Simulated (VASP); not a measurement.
# WS in VASP: further runs

The runs below take WS through single point, relaxation of the atoms, with PBEsol.

All numbers are computed with VASP 6.6.1; they aren't measurements. Logs are shortened: lines on timing, memory, paths and dates and some standing lists are left out, and cuts for length are marked.

## Step 1: The cell of the first run

The cell holds a slab with vacuum, 4 atoms: a = 3.148 Å, b = 3.148 Å, c = 21.370 Å, α = 90.00°, β = 90.00°, γ = 120.00°.

## Step 2: Single point, PBEsol

INCAR reads:

```
  ALGO = Normal
  DIPOL = 0.5 0.5 0.500
  EDIFF = 1E-6
  ENCUT = 520
  GGA = PS
  IDIPOL = 3
  ISIF = 2
  ISMEAR = 0
  LASPH = True
  LCHARG = True
  LDIPOL = True
  LELF = True
  LREAL = False
  LVACPOTAV = True
  LVHAR = True
  LWAVE = False
  NBANDS = 28
  NELM = 60
  PREC = Accurate
  SIGMA = 0.05
```

KPOINTS reads:

```
k-points
0
Gamma
  9 9 1
```

POSCAR reads:

```
WS
1.0
    3.1476068030      0.0000000000      0.0000000000
   -1.5738034015      2.7259074525      0.0000000000
    0.0000000000      0.0000000000     21.3704647731
W S
2 2
Direct
    0.6666666667      0.3333333333      0.3509516559
    0.3333333333      0.6666666667      0.6490483441
    0.3333333333      0.6666666667      0.4242547148
    0.0000000000      0.0000000000      0.5757284793
```

Potentials or basis: VASP PAW PBE potentials, release 64 (W_sv, S).

Started as:

```bash
cat potpaw_PBE.64/W_sv/POTCAR potpaw_PBE.64/S/POTCAR > POTCAR
mpirun -np 1 vasp_std > vasp.out
```

OUTCAR:

```text
EDIFF = 1E-6
   ENCUT = 520
   GGA = PS
   ISIF = 2
   ISMEAR = 0
   LASPH = True
   LREAL = False
   NELM = 60
   PREC = Accurate

 ion  position               nearest neighbor table
   1  0.667  0.333  0.351-   3 2.40   3 2.40   3 2.40
   2  0.333  0.667  0.649-   4 2.40   4 2.40   4 2.40
   3  0.333  0.667  0.424-   1 2.40   1 2.40   1 2.40
   4  0.000  0.000  0.576-   2 2.40   2 2.40   2 2.40

  LATTYP: Found a hexagonal cell.
 ALAT       =     3.1476068030
 C/A-ratio  =     6.7894327693

  Lattice vectors:

 A1 = (   3.1476068030,   0.0000000000,   0.0000000000)
 A2 = (  -1.5738034015,   2.7259074525,   0.0000000000)
 A3 = (   0.0000000000,   0.0000000000,  21.3704647731)

Analysis of symmetry for initial positions (statically):
=====================================================================
 Subroutine PRICEL returns:
 Original cell was already a primitive cell.

 Routine SETGRP: Setting up the symmetry group for a
 hexagonal supercell.

 Subroutine GETGRP returns: Found  6 space group operations
 (whereof  6 operations were pure point group operations)
 out of a pool of 24 trial point group operations.

The static configuration has the point symmetry C_3v.

Analysis of symmetry for dynamics (positions and initial velocities):
=====================================================================
 Subroutine PRICEL returns:
 Original cell was already a primitive cell.

 Routine SETGRP: Setting up the symmetry group for a
 hexagonal supercell.

 Subroutine GETGRP returns: Found  6 space group operations
 (whereof  6 operations were pure point group operations)
 out of a pool of 24 trial point group operations.

The dynamic configuration has the point symmetry C_3v.

 Subroutine INISYM returns: Found  6 space group operations
 (whereof  6 operations are pure point group operations),
 and found     1 'primitive' translations

----------------------------------------------------------------------------------------

                                     Primitive cell

  volume of cell :     183.3604

  direct lattice vectors                    reciprocal lattice vectors
     3.147606803  0.000000000  0.000000000     0.317701690  0.183425156  0.000000000
    -1.573803401  2.725907452  0.000000000     0.000000000  0.366850312  0.000000000
     0.000000000  0.000000000 21.370464773     0.000000000  0.000000000  0.046793554

  length of vectors
     3.147606803  3.147606803 21.370464773     0.366850312  0.366850312  0.046793554

  position of ions in fractional coordinates (direct lattice)
     0.666666667  0.333333333  0.350951656
     0.333333333  0.666666667  0.649048344
     0.333333333  0.666666667  0.424254715
     0.000000000  0.000000000  0.575728479

  ion indices of the primitive-cell ions
   primitive index   ion index
                 1           1
                 2           2
                 3           3
                 4           4

----------------------------------------------------------------------------------------

 KPOINTS: k-points

Automatic generation of k-mesh.
 Grid dimensions read from file:
 generate k-points for:    9    9    1

 Generating k-lattice:

  Cartesian coordinates                     Fractional coordinates (reciprocal lattice)
     0.035300188  0.020380573  0.000000000     0.111111111  0.000000000  0.000000000
     0.000000000  0.040761146  0.000000000     0.000000000  0.111111111  0.000000000
     0.000000000  0.000000000  0.046793554     0.000000000  0.000000000  1.000000000

  Length of vectors
     0.040761146  0.040761146  0.046793554

  Shift w.r.t. Gamma in fractional coordinates (k-lattice)
     0.000000000  0.000000000  0.000000000

 Subroutine IBZKPT returns following result:
 ===========================================

 Found     12 irreducible k-points:

 Following reciprocal coordinates:
            Coordinates               Weight
  0.000000  0.000000  0.000000      1.000000
  0.111111  0.000000  0.000000      6.000000
  0.222222  0.000000  0.000000      6.000000
  0.333333  0.000000  0.000000      6.000000
  0.444444  0.000000  0.000000      6.000000
  0.111111  0.111111  0.000000      6.000000
  0.222222  0.111111  0.000000     12.000000
  0.333333  0.111111  0.000000     12.000000
  0.444444  0.111111  0.000000      6.000000
  0.222222  0.222222  0.000000      6.000000
  0.333333  0.222222  0.000000     12.000000
  0.333333  0.333333  0.000000      2.000000
   k-points           NKPTS =     12   k-points in BZ     NKDIM =     12   number of bands    NBANDS=     28
   number of dos      NEDOS =    301   number of ions     NIONS =      4
   total plane-waves  NPLWV =  92160
   dimension x,y,z NGX =    24 NGY =   24 NGZ =  160
   dimension x,y,z NGXF=    48 NGYF=   48 NGZF=  320
   ions per type =               2   2
   NGX,Y,Z   is equivalent  to a cutoff of  12.68, 12.68, 12.45 a.u.
   NGXF,Y,Z  is equivalent  to a cutoff of  25.35, 25.35, 24.89 a.u.
 SYSTEM =  unknown system
   PREC   = accura    normal or accurate (medium, high low for compatibility)
   ISTART =      0    job   : 0-new  1-cont  2-samecut
   ICHARG =      2    charge: 1-file 2-atom 10-const
   ISPIN  =      1    spin polarized calculation?
   LNONCOLLINEAR =      F non collinear calculations
   LSORBIT =      F    spin-orbit coupling
   LASPH  =      T    aspherical Exc in radial PAW
   ENCUT  =  520.0 eV  38.22 Ry    6.18 a.u.   5.85  5.85 39.73*2*pi/ulx,y,z
   NELM   =     60;   NELMIN=  2; NELMDL= -5     # of ELM steps
   EDIFF  = 0.1E-05   stopping-criterion for ELM
   LREAL  =      F    real-space projection
   EDIFFG = 0.1E-04   stopping-criterion for IOM
   NSW    =      0    number of steps for IOM
   IBRION =     -1    ionic relax: 0-MD 1-quasi-New 2-CG
   NFREE  =      0    steps in history (QN), initial steepest desc. (CG)
   ISIF   =      2    stress and relaxation
   ISYM   =      2    0-nonsym 1-usesym 2-fastsym
   POTIM  = 0.5000    time-step for ionic-motion
   TEBEG  =    0.0;   TEEND  =   0.0 temperature during run
   PSTRESS=    0.0 pullay stress
   NELECT =      40.0000    total number of electrons
   NUPDOWN=      -1.0000    fix difference up-down
   EMIN   =  10.00;   EMAX   =-10.00  energy-range for DOS
   EFERMI =   0.00;   METHOD = LEGACY
   ISMEAR =     0;   SIGMA  =   0.05  broadening in eV -4-tet -1-fermi 0-gaus
   EFERMI_NEDOS =   21; number of points for ismear=-14 and -15
   IALGO  =     38    algorithm
   IMIX   =      4    mixing-type and parameters
     AMIX     =   0.40;   BMIX     =  1.00
     AMIX_MAG =   1.60;   BMIX_MAG =  1.00
  volume/ion in A,a.u.               =      45.84       309.34
  Fermi-wavevector in a.u.,A,eV,Ry     =   0.985507  1.862338 13.214301  0.971224
  Thomas-Fermi vector in A             =   2.116819
   LORBIT       =      0    0 simple, 1 ext, 2 COOP (PROOUT), +10 PAW based schemes
   GGA     = PS    functional components
   LHFCALC =     F    Hartree Fock is set to
   AEXX    =    0.0000 exact exchange contribution
   IVDW    =     0    specifies the selected vdW correction
   LEPSILON=     F    determine dielectric tensor
   LRPA    =     F    only Hartree local field effects (RPA)
 non-spin polarized calculation
 Gauss-broadening in eV      SIGMA  =   0.05
  energy-cutoff  :      520.00
  volume of cell :      183.36
 maximum number of plane-waves:      4966
 NGX is ok and might be reduce to    24
   NGX = 11   NGY = 11   NGZ = 79

 dipolmoment           0.000000      0.000000      0.007539 electrons x Angstroem

 number of electron      39.9999994 magnetization

 dipolmoment           0.000000      0.000000     -0.002188 electrons x Angstroem

 Free energy of the ion-electron system (eV)
  ---------------------------------------------------
  ext. energy  EPLUGINS =         0.00000000
  ---------------------------------------------------
  free energy    TOTEN  =       -34.35781439 eV

  energy without entropy =      -34.35699063  energy(sigma->0) =      -34.35740251

 E-fermi :   0.2199     XC(G=0):  -5.5347

 val. band max:        0.2003395395   @ k =   0.0000   0.0000   0.0000
 cond. band min:       0.2787089639   @ k =   0.1111   0.1111   0.0000
 fundamental gap:      0.0783694244
 Fermi energy:         0.2199496832

 k-point     1 :       0.0000    0.0000    0.0000
  band No.  band energies     occupation
      1     -74.1750      2.00000
      2     -74.1202      2.00000
      3     -38.4557      2.00000
      4     -38.3995      2.00000
      5     -38.1089      2.00000
      6     -38.1089      2.00000
[... 20 lines left out ...]
     27       3.3241      0.00000
     28       3.3241      0.00000

 k-point     2 :       0.1111    0.0000    0.0000
  band No.  band energies     occupation
      1     -74.1728      2.00000
      2     -74.1180      2.00000
      3     -38.4496      2.00000
      4     -38.3934      2.00000
      5     -38.1489      2.00000
      6     -38.1184      2.00000
[... 20 lines left out ...]
     27       3.3675      0.00000
     28       3.4835      0.00000

 k-point     3 :       0.2222    0.0000    0.0000
  band No.  band energies     occupation
      1     -74.1674      2.00000
      2     -74.1126      2.00000
      3     -38.4342      2.00000
      4     -38.3779      2.00000
      5     -38.2490      2.00000
      6     -38.1958      2.00000
[... 20 lines left out ...]
     27       3.7142      0.00000
     28       3.9054      0.00000

 k-point     4 :       0.3333    0.0000    0.0000
  band No.  band energies     occupation
      1     -74.1613      2.00000
      2     -74.1065      2.00000
      3     -38.4172      2.00000
      4     -38.3610      2.00000
      5     -38.3604      2.00000
      6     -38.3070      2.00000
[... 206 lines left out ...]
     27       5.0233      0.00000
     28       5.3022      0.00000

 k-point    11 :       0.3333    0.2222    0.0000
  band No.  band energies     occupation
      1     -74.1555      2.00000
      2     -74.1007      2.00000
      3     -38.4004      2.00000
      4     -38.3918      2.00000
      5     -38.3452      2.00000
      6     -38.3376      2.00000
[... 20 lines left out ...]
     27       4.9969      0.00000
     28       5.2119      0.00000

 k-point    12 :       0.3333    0.3333    0.0000
  band No.  band energies     occupation
      1     -74.1544      2.00000
      2     -74.0996      2.00000
      3     -38.3950      2.00000
      4     -38.3535      2.00000
      5     -38.3387      2.00000
      6     -38.3349      2.00000
[... 20 lines left out ...]
     27       4.7778      0.00000
     28       5.0275      0.00000

------------------------ aborting loop because EDIFF is reached ----------------------------------------

  FORCE on cell =-STRESS in cart. coord.  units (eV):
  Direction    XX          YY          ZZ          XY          YZ          ZX
  --------------------------------------------------------------------------------------
  -------------------------------------------------------------------------------------
  Total      -11.4601219    -11.4601219     -2.6532316      0.0000000      0.0000000     -0.0000000
  in kB     -100.1369296   -100.1369296    -23.1835635      0.0000000      0.0000000     -0.0000000
  external PRESSURE =     -74.4858076 kB  Pullay stress =       0.0000000 kB

 VOLUME and BASIS-vectors are now :
 -----------------------------------------------------------------------------
  energy-cutoff  :      520.00
  volume of cell :      183.36
      direct lattice vectors                 reciprocal lattice vectors
     3.147606803  0.000000000  0.000000000     0.317701690  0.183425156  0.000000000
    -1.573803401  2.725907452  0.000000000     0.000000000  0.366850312  0.000000000
     0.000000000  0.000000000 21.370464773     0.000000000  0.000000000  0.046793554

 POSITION                                       TOTAL-FORCE (eV/Angst)
 -----------------------------------------------------------------------------------
      1.57380      0.90864      7.50000        -0.000000     -0.000000      0.820281
     -0.00000      1.81727     13.87046         0.000000     -0.000000     -0.824009
     -0.00000      1.81727      9.06652         0.000000      0.000000     -0.808112
      0.00000      0.00000     12.30359        -0.000000      0.000000      0.811839
 -----------------------------------------------------------------------------------
    total drift:                                0.000000     -0.000000      0.000043

  FREE ENERGIE OF THE ION-ELECTRON SYSTEM (eV)
  ---------------------------------------------------
  free  energy   TOTEN  =       -34.3578143931 eV

  energy  without entropy=      -34.3569906270  energy(sigma->0) =      -34.35740251

 vacuum level on the upper side and lower side of the slab         4.914         4.961
```

Wall time 1.9 min (1 thread of Intel Xeon Platinum 8259CL at 2.50GHz (Skylake/Cascade Lake), shared host); peak memory 0.3 GiB.

Results:

```
Free energy            : -34.3578 eV
Largest force          : 0.824 eV/Å
Band gap on the k mesh : 0.08 eV (least direct gap 0.32 eV)
```

Forces on the atoms (eV/Å):
```
W    0.000  0.000  0.820
W    0.000  0.000 -0.824
S    0.000  0.000 -0.808
S    0.000  0.000  0.812
```

Caveat: the PAW data sets were made with another functional, which shifts forces and pressure a little; spin-orbit coupling is left out, which moves the levels of the heavy elements.

## Step 3: Single point, PBEsol

INCAR reads:

```
  PREC = Accurate
  ENCUT = 520
  EDIFF = 1E-6
  ISMEAR = 0
  SIGMA = 0.05
  LREAL = F
  LASPH = T
  NELM = 80
  ALGO = Normal
  ISIF = 2
  LWAVE = F
  LCHARG = F
  LDIPOL = T
  IDIPOL = 3
  DIPOL = 0.5 0.5 0.500
  GGA = PS
  NBANDS = 28
```

KPOINTS reads:

```
Automatic mesh
0
Gamma
  9 9 1
```

POSCAR reads:

```
WS
1.0
    3.1476068030      0.0000000000      0.0000000000
   -1.5738034015      2.7259074525      0.0000000000
    0.0000000000      0.0000000000     21.3704647731
W S
2 2
Direct
    0.6666666667      0.3333333333      0.3641702387
    0.3333333333      0.6666666667      0.6358459238
    0.3333333333      0.6666666667      0.4342346589
    0.0000000000      0.0000000000      0.5657323727
```

Potentials or basis: VASP PAW PBE potentials, release 64 (W_sv, S).

Started as:

```bash
cat potpaw_PBE.64/W_sv/POTCAR potpaw_PBE.64/S/POTCAR > POTCAR
mpirun -np 1 vasp_std > vasp.out
```

It took 1.9 min on 1 thread of Intel Xeon Platinum 8259CL at 2.50GHz (Skylake/Cascade Lake), shared host; peak memory 0.3 GiB.

It converged, with:

```yaml
Free_energy: -34.4223 eV
Largest_force: 0.018 eV/Å
Band_gap_on_the_k_mesh: zero (bands 20 and 21 overlap by 0.20 eV)
```

Forces on the atoms (eV/Å):
```
W    0.000  0.000 -0.018
W    0.000  0.000  0.018
S    0.000  0.000  0.006
S    0.000  0.000 -0.005
```

Levels at points of the mesh, in eV from the Fermi level:
```tsv
k point	band 18	band 19	band 20	band 21	band 22	band 23
(0.00, 0.00, 0.00)	-0.95	-0.91	0.11	0.11	0.15	0.15
```

Caveat: the PAW data sets were made with another functional, which shifts forces and pressure a little; spin-orbit coupling is left out, which moves the levels of the heavy elements.

(Continued in part 2 of 2.)

The gap in the log of VASP goes by the Fermi energy; the results here count the filled bands.